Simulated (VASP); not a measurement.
# LuIO (P4/nmm) in VASP: a series of runs

Runs on LuIO. Level: LDA. Tasks: single point.

All numbers are computed with VASP 6.6.1; they aren't measurements. Logs are shortened: lines on timing, memory, paths and dates and some standing lists are left out, and cuts for length are marked.

## (1) The cell of the first run

Symmetry: P4/nmm, No. 129, tetragonal system. The conventional cell has a = 3.820 Å, b = 3.820 Å, c = 9.189 Å, α = 90.00°, β = 90.00°, γ = 90.00°. Lu (site symmetry 4mm) has 4 O at 2.19 Å within 2.9 Å. Within 4.3 Å of I (site symmetry 4mm) lie 5 Lu at 3.29 to 4.02 Å and 4 O at 3.51 Å and 8 I at 3.82 to 4.26 Å. O (site symmetry -4m2) has 4 Lu at 2.19 Å and 4 O at 2.70 Å within 2.9 Å.

## (2) Single point, LDA

Input file INCAR:

```
  PREC = Accurate
  ENCUT = 520
  EDIFF = 1E-6
  ISMEAR = -1
  SIGMA = 0.05
  LREAL = False
  LASPH = True
  NELM = 100
  ALGO = Normal
  ISIF = 2
  LWAVE = False
  LCHARG = False
  GGA = CA
  NBANDS = 47
```

Input file KPOINTS:

```
regular mesh
0
Gamma
  6 6 2
```

Input file POSCAR:

```
LuIO
1.0
    3.8199150000      0.0000000000      0.0000000000
    0.0000000000      3.8199150000      0.0000000000
    0.0000000000      0.0000000000      9.1890000000
Lu I O
2 2 2
Direct
    0.0000000000      0.5000000000      0.3838600000
    0.5000000000      0.0000000000      0.6161400000
    0.5000000000      0.0000000000      0.1791800000
    0.0000000000      0.5000000000      0.8208200000
    0.0000000000      0.0000000000      0.5000000000
    0.5000000000      0.5000000000      0.5000000000
```

Potentials or basis: VASP PAW PBE potentials, release 64 (Lu, I, O).

Launch:

```
> cat potpaw_PBE.64/Lu/POTCAR potpaw_PBE.64/I/POTCAR potpaw_PBE.64/O/POTCAR > POTCAR
> mpirun -np 1 vasp_std > vasp.out
```

OUTCAR:

```text
PREC = Accurate
   ENCUT = 520
   EDIFF = 1E-6
   ISMEAR = -1
   LREAL = False
   LASPH = True
   NELM = 100
   ISIF = 2
   GGA = CA

 ion  position               nearest neighbor table
   1  0.000  0.500  0.384-   5 2.19   6 2.19   5 2.19   6 2.19   3 3.29   3 3.29   3 3.29   3 3.29
                             2 3.44   2 3.44   2 3.44   2 3.44
   2  0.500  0.000  0.616-   5 2.19   6 2.19   6 2.19   5 2.19   4 3.29   4 3.29   4 3.29   4 3.29
                             1 3.44   1 3.44   1 3.44   1 3.44
   3  0.500  0.000  0.179-   1 3.29   1 3.29   1 3.29   1 3.29
   4  0.000  0.500  0.821-   2 3.29   2 3.29   2 3.29   2 3.29
   5  0.000  0.000  0.500-   1 2.19   2 2.19   1 2.19   2 2.19
   6  0.500  0.500  0.500-   1 2.19   2 2.19   2 2.19   1 2.19

  LATTYP: Found a simple tetragonal cell.
 ALAT       =     3.8199150000
 C/A-ratio  =     2.4055509089

  Lattice vectors:

 A1 = (   3.8199150000,   0.0000000000,   0.0000000000)
 A2 = (   0.0000000000,   3.8199150000,   0.0000000000)
 A3 = (   0.0000000000,   0.0000000000,   9.1890000000)

Analysis of symmetry for initial positions (statically):
=====================================================================
 Subroutine PRICEL returns:
 Original cell was already a primitive cell.

 Routine SETGRP: Setting up the symmetry group for a
 simple tetragonal supercell.

 Subroutine GETGRP returns: Found 16 space group operations
 (whereof  8 operations were pure point group operations)
 out of a pool of 16 trial point group operations.

The static configuration has the point symmetry D_2d.
 The point group associated with its full space group is D_4h.

Analysis of symmetry for dynamics (positions and initial velocities):
=====================================================================
 Subroutine PRICEL returns:
 Original cell was already a primitive cell.

 Routine SETGRP: Setting up the symmetry group for a
 simple tetragonal supercell.

 Subroutine GETGRP returns: Found 16 space group operations
 (whereof  8 operations were pure point group operations)
 out of a pool of 16 trial point group operations.

The dynamic configuration has the point symmetry D_2d.
 The point group associated with its full space group is D_4h.

 Subroutine INISYM returns: Found 16 space group operations
 (whereof  8 operations are pure point group operations),
 and found     1 'primitive' translations

----------------------------------------------------------------------------------------

                                     Primitive cell

  volume of cell :     134.0836

  direct lattice vectors                    reciprocal lattice vectors
     3.819915000  0.000000000  0.000000000     0.261785930  0.000000000  0.000000000
     0.000000000  3.819915000  0.000000000     0.000000000  0.261785930  0.000000000
     0.000000000  0.000000000  9.189000000     0.000000000  0.000000000  0.108825770

  length of vectors
     3.819915000  3.819915000  9.189000000     0.261785930  0.261785930  0.108825770

  position of ions in fractional coordinates (direct lattice)
     0.000000000  0.500000000  0.383860000
     0.500000000  0.000000000  0.616140000
     0.500000000  0.000000000  0.179180000
     0.000000000  0.500000000  0.820820000
     0.000000000  0.000000000  0.500000000
     0.500000000  0.500000000  0.500000000

  ion indices of the primitive-cell ions
   primitive index   ion index
                 1           1
                 2           2
                 3           3
                 4           4
                 5           5
                 6           6

----------------------------------------------------------------------------------------

 KPOINTS: regular mesh

Automatic generation of k-mesh.
 Grid dimensions read from file:
 generate k-points for:    6    6    2

 Generating k-lattice:

  Cartesian coordinates                     Fractional coordinates (reciprocal lattice)
     0.043630988  0.000000000  0.000000000     0.166666667  0.000000000  0.000000000
     0.000000000  0.043630988  0.000000000     0.000000000  0.166666667  0.000000000
     0.000000000  0.000000000  0.054412885     0.000000000  0.000000000  0.500000000

  Length of vectors
     0.043630988  0.043630988  0.054412885

  Shift w.r.t. Gamma in fractional coordinates (k-lattice)
     0.000000000  0.000000000  0.000000000

 Subroutine IBZKPT returns following result:
 ===========================================

 Found     20 irreducible k-points:

 Following reciprocal coordinates:
            Coordinates               Weight
  0.000000  0.000000  0.000000      1.000000
  0.166667  0.000000  0.000000      4.000000
  0.333333  0.000000  0.000000      4.000000
  0.500000  0.000000  0.000000      2.000000
  0.166667  0.166667  0.000000      4.000000
  0.333333  0.166667  0.000000      8.000000
[... 12 lines left out ...]
  0.500000  0.333333  0.500000      4.000000
  0.500000  0.500000  0.500000      1.000000
   k-points           NKPTS =     20   k-points in BZ     NKDIM =     20   number of bands    NBANDS=     47
   number of dos      NEDOS =    301   number of ions     NIONS =      6
   total plane-waves  NPLWV =  54880
   dimension x,y,z NGX =    28 NGY =   28 NGZ =   70
   dimension x,y,z NGXF=    56 NGYF=   56 NGZF=  140
   ions per type =               2   2   2
   NGX,Y,Z   is equivalent  to a cutoff of  12.19, 12.19, 12.66 a.u.
   NGXF,Y,Z  is equivalent  to a cutoff of  24.37, 24.37, 25.33 a.u.
 SYSTEM =  unknown system
   PREC   = accura    normal or accurate (medium, high low for compatibility)
   ISTART =      0    job   : 0-new  1-cont  2-samecut
   ICHARG =      2    charge: 1-file 2-atom 10-const
   ISPIN  =      1    spin polarized calculation?
   LNONCOLLINEAR =      F non collinear calculations
   LSORBIT =      F    spin-orbit coupling
   LASPH  =      T    aspherical Exc in radial PAW
   ENCUT  =  520.0 eV  38.22 Ry    6.18 a.u.   7.10  7.10 17.09*2*pi/ulx,y,z
   NELM   =    100;   NELMIN=  2; NELMDL= -5     # of ELM steps
   EDIFF  = 0.1E-05   stopping-criterion for ELM
   LREAL  =      F    real-space projection
[... 7 lines left out ...]
   TEBEG  =    0.0;   TEEND  =   0.0 temperature during run
   PSTRESS=    0.0 pullay stress
   NELECT =      76.0000    total number of electrons
   NUPDOWN=      -1.0000    fix difference up-down
   EMIN   =  10.00;   EMAX   =-10.00  energy-range for DOS
   EFERMI =   0.00;   METHOD = LEGACY
   ISMEAR =    -1;   SIGMA  =   0.05  broadening in eV -4-tet -1-fermi 0-gaus
   EFERMI_NEDOS =   21; number of points for ismear=-14 and -15
   IALGO  =     38    algorithm
   IMIX   =      4    mixing-type and parameters
     AMIX     =   0.40;   BMIX     =  1.00
     AMIX_MAG =   1.60;   BMIX_MAG =  1.00
  volume/ion in A,a.u.               =      22.35       150.81
  Fermi-wavevector in a.u.,A,eV,Ry     =   1.354838  2.560273 24.974676  1.835587
  Thomas-Fermi vector in A             =   2.481976
   LORBIT       =      0    0 simple, 1 ext, 2 COOP (PROOUT), +10 PAW based schemes
   GGA     = CA    functional components
   LHFCALC =     F    Hartree Fock is set to
   AEXX    =    0.0000 exact exchange contribution
   IVDW    =     0    specifies the selected vdW correction
   LEPSILON=     F    determine dielectric tensor
   LRPA    =     F    only Hartree local field effects (RPA)
 non-spin polarized calculation
  energy-cutoff  :      520.00
  volume of cell :      134.08
 maximum number of plane-waves:      3644
   NGX = 15   NGY = 15   NGZ = 35

 number of electron      76.0000011 magnetization

 Free energy of the ion-electron system (eV)
  ---------------------------------------------------
  ext. energy  EPLUGINS =         0.00000000
  ---------------------------------------------------
  free energy    TOTEN  =       -42.27721780 eV

  energy without entropy =      -42.27721780  energy(sigma->0) =      -42.27721780

 E-fermi :   4.1638     XC(G=0): -10.3714

 val. band max:        2.9079686645   @ k =   0.3333   0.0000   0.0000
 cond. band min:       5.9531557820   @ k =   0.5000   0.5000   0.0000
 fundamental gap:      3.0451871175
 Fermi energy:         4.1637881556

 k-point     1 :       0.0000    0.0000    0.0000
  band No.  band energies     occupation
      1     -51.5932      2.00000
      2     -51.5647      2.00000
      3     -22.9555      2.00000
      4     -22.5679      2.00000
      5     -22.5679      2.00000
      6     -22.5160      2.00000
[... 39 lines left out ...]
     46      10.1937      0.00000
     47      10.2383      0.00000

 k-point     2 :       0.1667    0.0000    0.0000
  band No.  band energies     occupation
      1     -51.5904      2.00000
      2     -51.5657      2.00000
      3     -22.9578      2.00000
      4     -22.6717      2.00000
      5     -22.5524      2.00000
      6     -22.4871      2.00000
[... 39 lines left out ...]
     46       9.6684      0.00000
     47       9.8594      0.00000

 k-point     3 :       0.3333    0.0000    0.0000
  band No.  band energies     occupation
      1     -51.5834      2.00000
      2     -51.5691      2.00000
      3     -22.9671      2.00000
      4     -22.8355      2.00000
      5     -22.5121      2.00000
      6     -22.4809      2.00000
[... 39 lines left out ...]
     46       9.2724      0.00000
     47       9.4785      0.00000

 k-point     4 :       0.5000    0.0000    0.0000
  band No.  band energies     occupation
      1     -51.5754      2.00000
      2     -51.5754      2.00000
      3     -22.9450      2.00000
      4     -22.9450      2.00000
      5     -22.4881      2.00000
      6     -22.4881      2.00000
[... 739 lines left out ...]
     46       9.0925      0.00000
     47       9.7241      0.00000

 k-point    19 :       0.5000    0.3333    0.5000
  band No.  band energies     occupation
      1     -51.5727      2.00000
      2     -51.5727      2.00000
      3     -22.9758      2.00000
      4     -22.9758      2.00000
      5     -22.6210      2.00000
      6     -22.6210      2.00000
[... 39 lines left out ...]
     46       8.6033      0.00000
     47       9.9779      0.00000

 k-point    20 :       0.5000    0.5000    0.5000
  band No.  band energies     occupation
      1     -51.5718      2.00000
      2     -51.5718      2.00000
      3     -23.0025      2.00000
      4     -23.0025      2.00000
      5     -22.6309      2.00000
      6     -22.6309      2.00000
[... 39 lines left out ...]
     46       8.2486      0.00000
     47      10.3780      0.00000

------------------------ aborting loop because EDIFF is reached ----------------------------------------

  FORCE on cell =-STRESS in cart. coord.  units (eV):
  Direction    XX          YY          ZZ          XY          YZ          ZX
  --------------------------------------------------------------------------------------
  -------------------------------------------------------------------------------------
  Total       -1.8739650     -1.8739650     -1.7922720      0.0000000      0.0000000      0.0000000
  in kB      -22.3921811    -22.3921811    -21.4160240      0.0000000      0.0000000      0.0000000
  external PRESSURE =     -22.0667954 kB  Pullay stress =       0.0000000 kB

 VOLUME and BASIS-vectors are now :
 -----------------------------------------------------------------------------
  energy-cutoff  :      520.00
  volume of cell :      134.08
      direct lattice vectors                 reciprocal lattice vectors
     3.819915000  0.000000000  0.000000000     0.261785930  0.000000000  0.000000000
     0.000000000  3.819915000  0.000000000     0.000000000  0.261785930  0.000000000
     0.000000000  0.000000000  9.189000000     0.000000000  0.000000000  0.108825770

 POSITION                                       TOTAL-FORCE (eV/Angst)
 -----------------------------------------------------------------------------------
      0.00000      1.90996      3.52729        -0.000000     -0.000000      0.129271
      1.90996      0.00000      5.66171         0.000000     -0.000000     -0.129271
      1.90996      0.00000      1.64649        -0.000000     -0.000000      0.165423
      0.00000      1.90996      7.54251        -0.000000      0.000000     -0.165423
      0.00000      0.00000      4.59450        -0.000000      0.000000      0.000000
      1.90996      1.90996      4.59450        -0.000000     -0.000000      0.000000
 -----------------------------------------------------------------------------------
    total drift:                                0.000000     -0.000000      0.000000

  FREE ENERGIE OF THE ION-ELECTRON SYSTEM (eV)
  ---------------------------------------------------
  free  energy   TOTEN  =       -42.2772177978 eV

  energy  without entropy=      -42.2772177978  energy(sigma->0) =      -42.27721780
```

Wall time 64 s (1 thread of Intel Xeon 6975P-C (Granite Rapids), shared host); peak memory 0.26 GiB.

What came out:

```yaml
Free_energy: -42.2772 eV
Pressure: -2.2 GPa
Largest_force: 0.165 eV/Å
Band_gap_on_the_k_mesh: 3.05 eV (least direct gap 3.30 eV)
```

Forces in eV/Å, atoms in the order of the input:
```
Lu   0.000  0.000  0.129
Lu   0.000  0.000 -0.129
I    0.000  0.000  0.165
I    0.000  0.000 -0.165
O    0.000  0.000  0.000
O    0.000  0.000  0.000
```

Stress tensor (GPa, compression positive):
```
-2.24  0.00  0.00
 0.00 -2.24  0.00
 0.00  0.00 -2.14
```

Caveat: the PAW data sets were made with another functional, which shifts forces and pressure a little; spin-orbit coupling is left out, which moves the levels of the heavy elements.

(Continued in part 2 of 2.)
